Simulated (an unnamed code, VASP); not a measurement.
# VSe2: VASP beside the unnamed code, part 2 of 2

One calculation is typed for both programs; each brings its own data sets and cutoff. How far apart do they land?

VASP 6.6.1 and the unnamed code.

So far. Step 3 (unnamed code: single point, PBEsol): The run ends at a pressure of -4.73 GPa, with forces up to 0.14 eV/Å.

## (4) Comparison

Known differences besides the PAW data sets themselves: the data sets hold 45 valence electrons in the unnamed code (default PAW (the set named soft_2) files) and 25 in VASP; the cutoff is 420 eV in the unnamed code and 400 eV in VASP; the unnamed code makes its cores anew for this functional, VASP keeps those of its PBE data sets; site moments are counted in spheres of each program's own size. Total energies have different zeros and are not compared.

Compared:

| quantity | unnamed code | VASP | difference |
| --- | --- | --- | --- |
| pressure (GPa) | -4.73 | -4.89 | +0.16 |
| total moment (μB) | 0.75 | 0.75 | 0.00 |
| moment on V1 (μB) | 0.75 | 0.80 | -0.05 |
| moment on Se2 (μB) | -0.05 | -0.05 | 0.00 |
| moment on Se3 (μB) | -0.05 | -0.05 | 0.00 |

Forces (eV/Å; atoms numbered as in POSCAR):

| atom | unnamed code x, y, z | VASP x, y, z |
| --- | --- | --- |
| V1 | 0.000, 0.000, 0.000 | 0.000, 0.000, 0.000 |
| Se2 | 0.000, 0.000, 0.139 | 0.000, 0.000, 0.110 |
| Se3 | 0.000, 0.000, -0.139 | 0.000, 0.000, -0.110 |

The forces differ by 13 meV/Å r.m.s., which is 25.7 % of the r.m.s. force of 0.05 eV/Å (both taken over all components).

## (5) What moves the difference

The difference is large enough to ask for its cause, so further runs change the set-up of one program at a time, as the table lists.

| run | r.m.s. force difference (meV/Å) |
| --- | --- |
| as above | 13 |
| cores kept as stored, as VASP does, whose cores stay as stored | 11 |
| unnamed code's larger PAW set (cutoff 930 eV) | 13 |
| norm-conserving potentials (cutoff 1170 eV) | 15 |

Wall times of the further runs, in the table's order: the unnamed code 11 s, the unnamed code 42 s and the unnamed code 42 s, on 2 threads of Arm Neoverse N1, shared host.

## (6) VASP: band structure, PBEsol

The same path points are solved in both programs, so levels can be compared one by one. The cell compared in this pair holds 67.14 Å³, against 64.56 Å³ for the pair before.

The input, INCAR:

```
SYSTEM = VSe2
PREC = Accurate
ENCUT = 400
EDIFF = 1E-06
NELM = 100
ISMEAR = -1
SIGMA = 0.05
LREAL = .FALSE.
ALGO = Normal
GGA = PS
NBANDS = 29
ISPIN = 2
MAGMOM = 2 0 0
LASPH = .TRUE.
LMAXMIX = 4
LORBIT = 11
LWAVE = .FALSE.
LCHARG = .FALSE.
KPAR = 4
```

The input, POSCAR:

```
VSe2
1.0
    3.4713974083      0.0000000000      0.0000000000
   -1.7356987041      3.0063183422      0.0000000000
    0.0000000000      0.0000000000      6.4332661387
V Se
1 2
Direct
    0.0000000000      0.0000000000      0.0000000000
    0.6666666700      0.3333333300      0.7587290600
    0.3333333300      0.6666666700      0.2412709400
```

The input, KPOINTS:

```
Automatic mesh
0
Gamma
10 10 5
0 0 0
```

The input, KPOINTS_OPT:

```
Line mode
16
Line-mode
Reciprocal
  0.00000000   0.00000000   0.00000000 GAMMA
  0.50000000   0.00000000   0.00000000 M

  0.50000000   0.00000000   0.00000000 M
  0.33333333   0.33333333   0.00000000 K

  0.33333333   0.33333333   0.00000000 K
  0.00000000   0.00000000   0.00000000 GAMMA

  0.00000000   0.00000000   0.00000000 GAMMA
  0.00000000   0.00000000   0.50000000 A

  0.00000000   0.00000000   0.50000000 A
  0.50000000   0.00000000   0.50000000 L

  0.50000000   0.00000000   0.50000000 L
  0.33333333   0.33333333   0.50000000 H

  0.33333333   0.33333333   0.50000000 H
  0.00000000   0.00000000   0.50000000 A

  0.50000000   0.00000000   0.50000000 L
  0.50000000   0.00000000   0.00000000 M

  0.33333333   0.33333333   0.00000000 K
  0.33333333   0.33333333   0.50000000 H
```

Potentials, in the order of the species: V_sv and Se (PBE family, release 64).

On the command line:

```sh
mpirun -np 4 vasp_std
```

Numbers of over 12 decimals in the logs are rounded to 6 here.

Log:

```text
[banner, memory and clock lines left out]
running    4 mpi-ranks, on    1 nodes
[...]
[... a notice as in an earlier step ...]

 LDA part: xc-table for (Slater+PW92), standard interpolation
 POSCAR, INCAR and KPOINTS ok, starting setup
[...]
entering main loop
       N       E                     dE             d eps       ncg     rms          rms(c)
DAV:   1     0.165793169017E+03    0.16579E+03   -0.98207E+03  7016   0.660E+02
DAV:   2    -0.141514799929E+02   -0.17994E+03   -0.17236E+03  7438   0.216E+02
DAV:   3    -0.222704925597E+02   -0.81190E+01   -0.80469E+01  8200   0.470E+01
DAV:   4    -0.223279763666E+02   -0.57484E-01   -0.57464E-01  7649   0.428E+00
[...]
DAV:  15    -0.193128281822E+02   -0.13484E-04   -0.10841E-04  7528   0.421E-02    0.167E-02
DAV:  16    -0.193128299940E+02   -0.18118E-05   -0.14956E-05  7732   0.142E-02    0.709E-03
DAV:  17    -0.193128298092E+02    0.18476E-06   -0.12981E-06  5068   0.381E-03
   1 F= -.19312830E+02 E0= -.19307203E+02  d E =-.112534E-01  mag=     0.8515
 Start KPOINTS_OPT (optional k-point list driver)
k-point batch [1-58\144]
       N       E                     dE             ncg
DAV:   1    -0.942903747077E+04   -0.36008E+05     7120
DAV:   2    -0.194324244102E+05   -0.10003E+05     7498
DAV:   3    -0.198471351181E+05   -0.41471E+03     8096
DAV:   4    -0.198501580933E+05   -0.30230E+01     7694
DAV:   5    -0.198501768556E+05   -0.18762E-01     7823
DAV:   6    -0.198501770944E+05   -0.23878E-03     7768
DAV:   7    -0.198501770982E+05   -0.38404E-05     6641
DAV:   8    -0.198501770984E+05   -0.22001E-06     5419
[...]
k-point batch [117-144\144]
       N       E                     dE             ncg
DAV:   1     0.146829459148E+05   -0.27551E+05     3560
DAV:   2     0.100839884533E+05   -0.45990E+04     3645
DAV:   3     0.988044043570E+04   -0.20355E+03     3860
DAV:   4     0.987903513434E+04   -0.14053E+01     3673
DAV:   5     0.987902675609E+04   -0.83782E-02     3752
DAV:   6     0.987902665309E+04   -0.10300E-03     3825
DAV:   7     0.987902665150E+04   -0.15890E-05     3025
DAV:   8     0.987902665139E+04   -0.11315E-06     2535
```

From OUTCAR (step 6):

```text
  Total       -3.4664544     -3.4664544     -2.2500291     -0.0000000      0.0000000      0.0000000
  in kB      -82.7228063    -82.7228063    -53.6942652     -0.0000000      0.0000000      0.0000000
  external PRESSURE =     -73.0466259 kB  Pullay stress =       0.0000000 kB

 POSITION                                       TOTAL-FORCE (eV/Angst)
 -----------------------------------------------------------------------------------
      0.00000      0.00000      0.00000         0.000000      0.000000      0.000000
      1.73570      1.00211      4.88111         0.000000     -0.000000      0.515163
     -0.00000      2.00421      1.55216        -0.000000      0.000000     -0.515163
 -----------------------------------------------------------------------------------
    total drift:                               -0.000000     -0.000000     -0.000000

  FREE ENERGIE OF THE ION-ELECTRON SYSTEM (eV)
  ---------------------------------------------------
  free  energy   TOTEN  =       -19.3128298092 eV

  energy  without entropy=      -19.3015764490  energy(sigma->0) =      -19.30720313

 magnetization (x)
# of ion       s       p       d       tot
------------------------------------------
    1        0.014   0.006   0.920   0.940
    2       -0.001  -0.077   0.005  -0.073
    3       -0.001  -0.077   0.005  -0.073
--------------------------------------------------
tot          0.011  -0.147   0.929   0.794

[... 3 further parts left out ...]
[key lines of the parts left out:]
E-fermi :   4.1484
```

Spin-orbit coupling is off here; it would split degenerate levels.

## (7) the unnamed code: band structure, PBEsol

The same cell, functional, mesh and smearing now go to the unnamed code, which takes its cutoff from its data sets.

The cell comes out of the VASP series on this material, whose earlier steps may have relaxed, scaled or displaced it; both programs get it as it stands.

The input, input.yaml:

```yaml
crystal:
  lattice:
    - [3.4713974083, 0.0, 0.0]
    - [-1.7356987041, 3.0063183422, 0.0]
    - [0.0, 0.0, 6.4332661387]
  atoms:
    - { symbol: V, position: [0.0, 0.0, 0.0], spin: 2.0 }
    - { symbol: Se, position: [0.66666667, 0.33333333, 0.75872906] }
    - { symbol: Se, position: [0.33333333, 0.66666667, 0.24127094] }
hamiltonian:
  xc: pbesol
  pseudopotentials: { kind: paw }
magnetization:
  spin_polarized: true
kpoints:
  mp_grid: { grid: [10, 10, 5] }
  band_path:
    path:
      - [0.0, 0.0, 0.0]
      - [0.13333, 0.0, 0.0]
      - [0.3, 0.0, 0.0]
      - [0.46667, 0.0, 0.0]
      - [0.46667, 0.06667, 0.0]
      - [0.41111, 0.17778, 0.0]
      - [0.35556, 0.28889, 0.0]
      - [0.28889, 0.28889, 0.0]
      - [0.17778, 0.17778, 0.0]
      - [0.06667, 0.06667, 0.0]
      - [0.0, 0.0, 0.03333]
      - [0.0, 0.0, 0.2]
      - [0.0, 0.0, 0.36667]
      - [0.0, 0.0, 0.5]
      - [0.16667, 0.0, 0.5]
      - [0.3, 0.0, 0.5]
      - [0.46667, 0.0, 0.5]
      - [0.46667, 0.06667, 0.5]
      - [0.41111, 0.17778, 0.5]
      - [0.35556, 0.28889, 0.5]
      - [0.28889, 0.28889, 0.5]
      - [0.17778, 0.17778, 0.5]
      - [0.06667, 0.06667, 0.5]
      - [0.5, 0.0, 0.46667]
      - [0.5, 0.0, 0.3]
      - [0.5, 0.0, 0.13333]
      - [0.33333, 0.33333, 0.0]
      - [0.33333, 0.33333, 0.16667]
      - [0.33333, 0.33333, 0.33333]
      - [0.33333, 0.33333, 0.5]
    npoints: 1
scf:
  occupations: { method: fermi_dirac, width: 0.05 }
  n_extra_bands: 10
output:
  forces: true
  stress: true
  eigenvalues: true
```

On the command line:

```sh
dft run input.yaml --threads 2 --pin off --max-ram 4608MiB --backend cpu --events-out ev --progress --plain --runs-dir out
```

Log:

```text
[...]
Crystal: 3 atoms, lattice volume = 67.138 Å³
Basis set: ecut = 420 eV, 1323 PW (Γ), exchange–correlation on 48×48×90 points (8 copies of the dense FFT grid, shifted against one another)
Bands: 33, of which v1, the nominal top of the filled ones, is band 23 counted from 1 (22 counted from 0)
Symmetry: 12 space group operations
[...]
k-point 1 ↑: bands = [... 19 lower, 7.5734, 8.3584, 8.3584, 8.8785, 9.4911, 9.4911, 11.8233, 11.8233, ... 6 higher]
  k-point 2 ↑: bands = [... 19 lower, 6.5582, 8.3563, 8.3563, 8.9921, 9.4371, 9.4371, 11.9030, 11.9030, ... 6 higher]
  k-point 57 ↓: bands = [... 19 lower, 5.8440, 6.5613, 6.6381, 9.8755, 9.9571, 10.1647, 11.4051, 11.8768, ... 6 higher]
[key lines of the parts left out:]
SCF converged after 15 iterations
Magnetization: 0.8491 μB (22.9245 up, 22.0755 down)
Free energy (F): -13735.674109 eV
Fermi energy:    8.935835 eV
P = ⅓ Tr σ = -7.1233 GPa (-71.233 kbar)
```

The job ended after 22 s (2 threads of Arm Neoverse N1, shared host; peak memory 0.48 GiB).

## (8) Differences

Compared:

| quantity | unnamed code | VASP | difference |
| --- | --- | --- | --- |
| pressure (GPa) | -7.12 | -7.30 | +0.18 |
| total moment (μB) | 0.85 | 0.85 | 0.00 |
| moment on V1 (μB) | 0.88 | 0.94 | -0.06 |
| moment on Se2 (μB) | -0.07 | -0.07 | 0.00 |
| moment on Se3 (μB) | -0.07 | -0.07 | 0.00 |

Forces (eV/Å; atoms numbered as in POSCAR):

| atom | unnamed code x, y, z | VASP x, y, z |
| --- | --- | --- |
| V1 | 0.000, 0.000, 0.000 | 0.000, 0.000, 0.000 |
| Se2 | 0.000, 0.000, 0.541 | 0.000, 0.000, 0.515 |
| Se3 | 0.000, 0.000, -0.541 | 0.000, 0.000, -0.515 |

The forces differ by 12 meV/Å r.m.s., which is 5.1 % of the r.m.s. force of 0.24 eV/Å (both taken over all components).

## (9) Looking for the cause

The difference is large enough to ask for its cause, so further runs change the set-up of one program at a time, as the table lists.

| run | r.m.s. force difference (% of the r.m.s. force) |
| --- | --- |
| as above | 5.1 |
| cores kept as stored, as VASP does, whose cores stay as stored | 4.1 |
| unnamed code's larger PAW set (cutoff 930 eV) | 5.2 |
| norm-conserving potentials (cutoff 1170 eV) | 6.6 |

Wall times of the further runs, in the table's order: the unnamed code 24 s, the unnamed code 63 s and the unnamed code 81 s, on 2 threads of Arm Neoverse N1, shared host.

## (10) Outcome

- r.m.s. force difference (single point, PBEsol): 13 meV/Å
- r.m.s. force difference (band structure, PBEsol): 5.1 % of the r.m.s. force

In words: The r.m.s. force difference is 5.1 % of the r.m.s. force (band structure, PBEsol), beyond the 3 % picked in this series as the mark of a large difference. For single point, PBEsol: no further run halves the r.m.s. force difference; only the unnamed code's side was varied, and the unnamed code's runs with other potentials lie closer to each other than to VASP, which for this quantity points to VASP's side; this was not tested here. For band structure, PBEsol: no further run halves the r.m.s. force difference; only the unnamed code's side was varied. 2 further runs on this material are not shown. Differences of this kind measure data sets and numerical settings, not the functional's error against experiment.

[Lines on the potential files, build, host, timing and source positions are cut from VASP's logs without a mark.]

[Logs are printed without paths, hosts, clocks, repeated set-up lines and the standing remarks that a program may print on its own settings, such as how far it seeks lower states.]

[Hosts, paths, dates, database ids (printed as entryN), source tags and the programs' standing remarks are cut or masked in the printed files.]
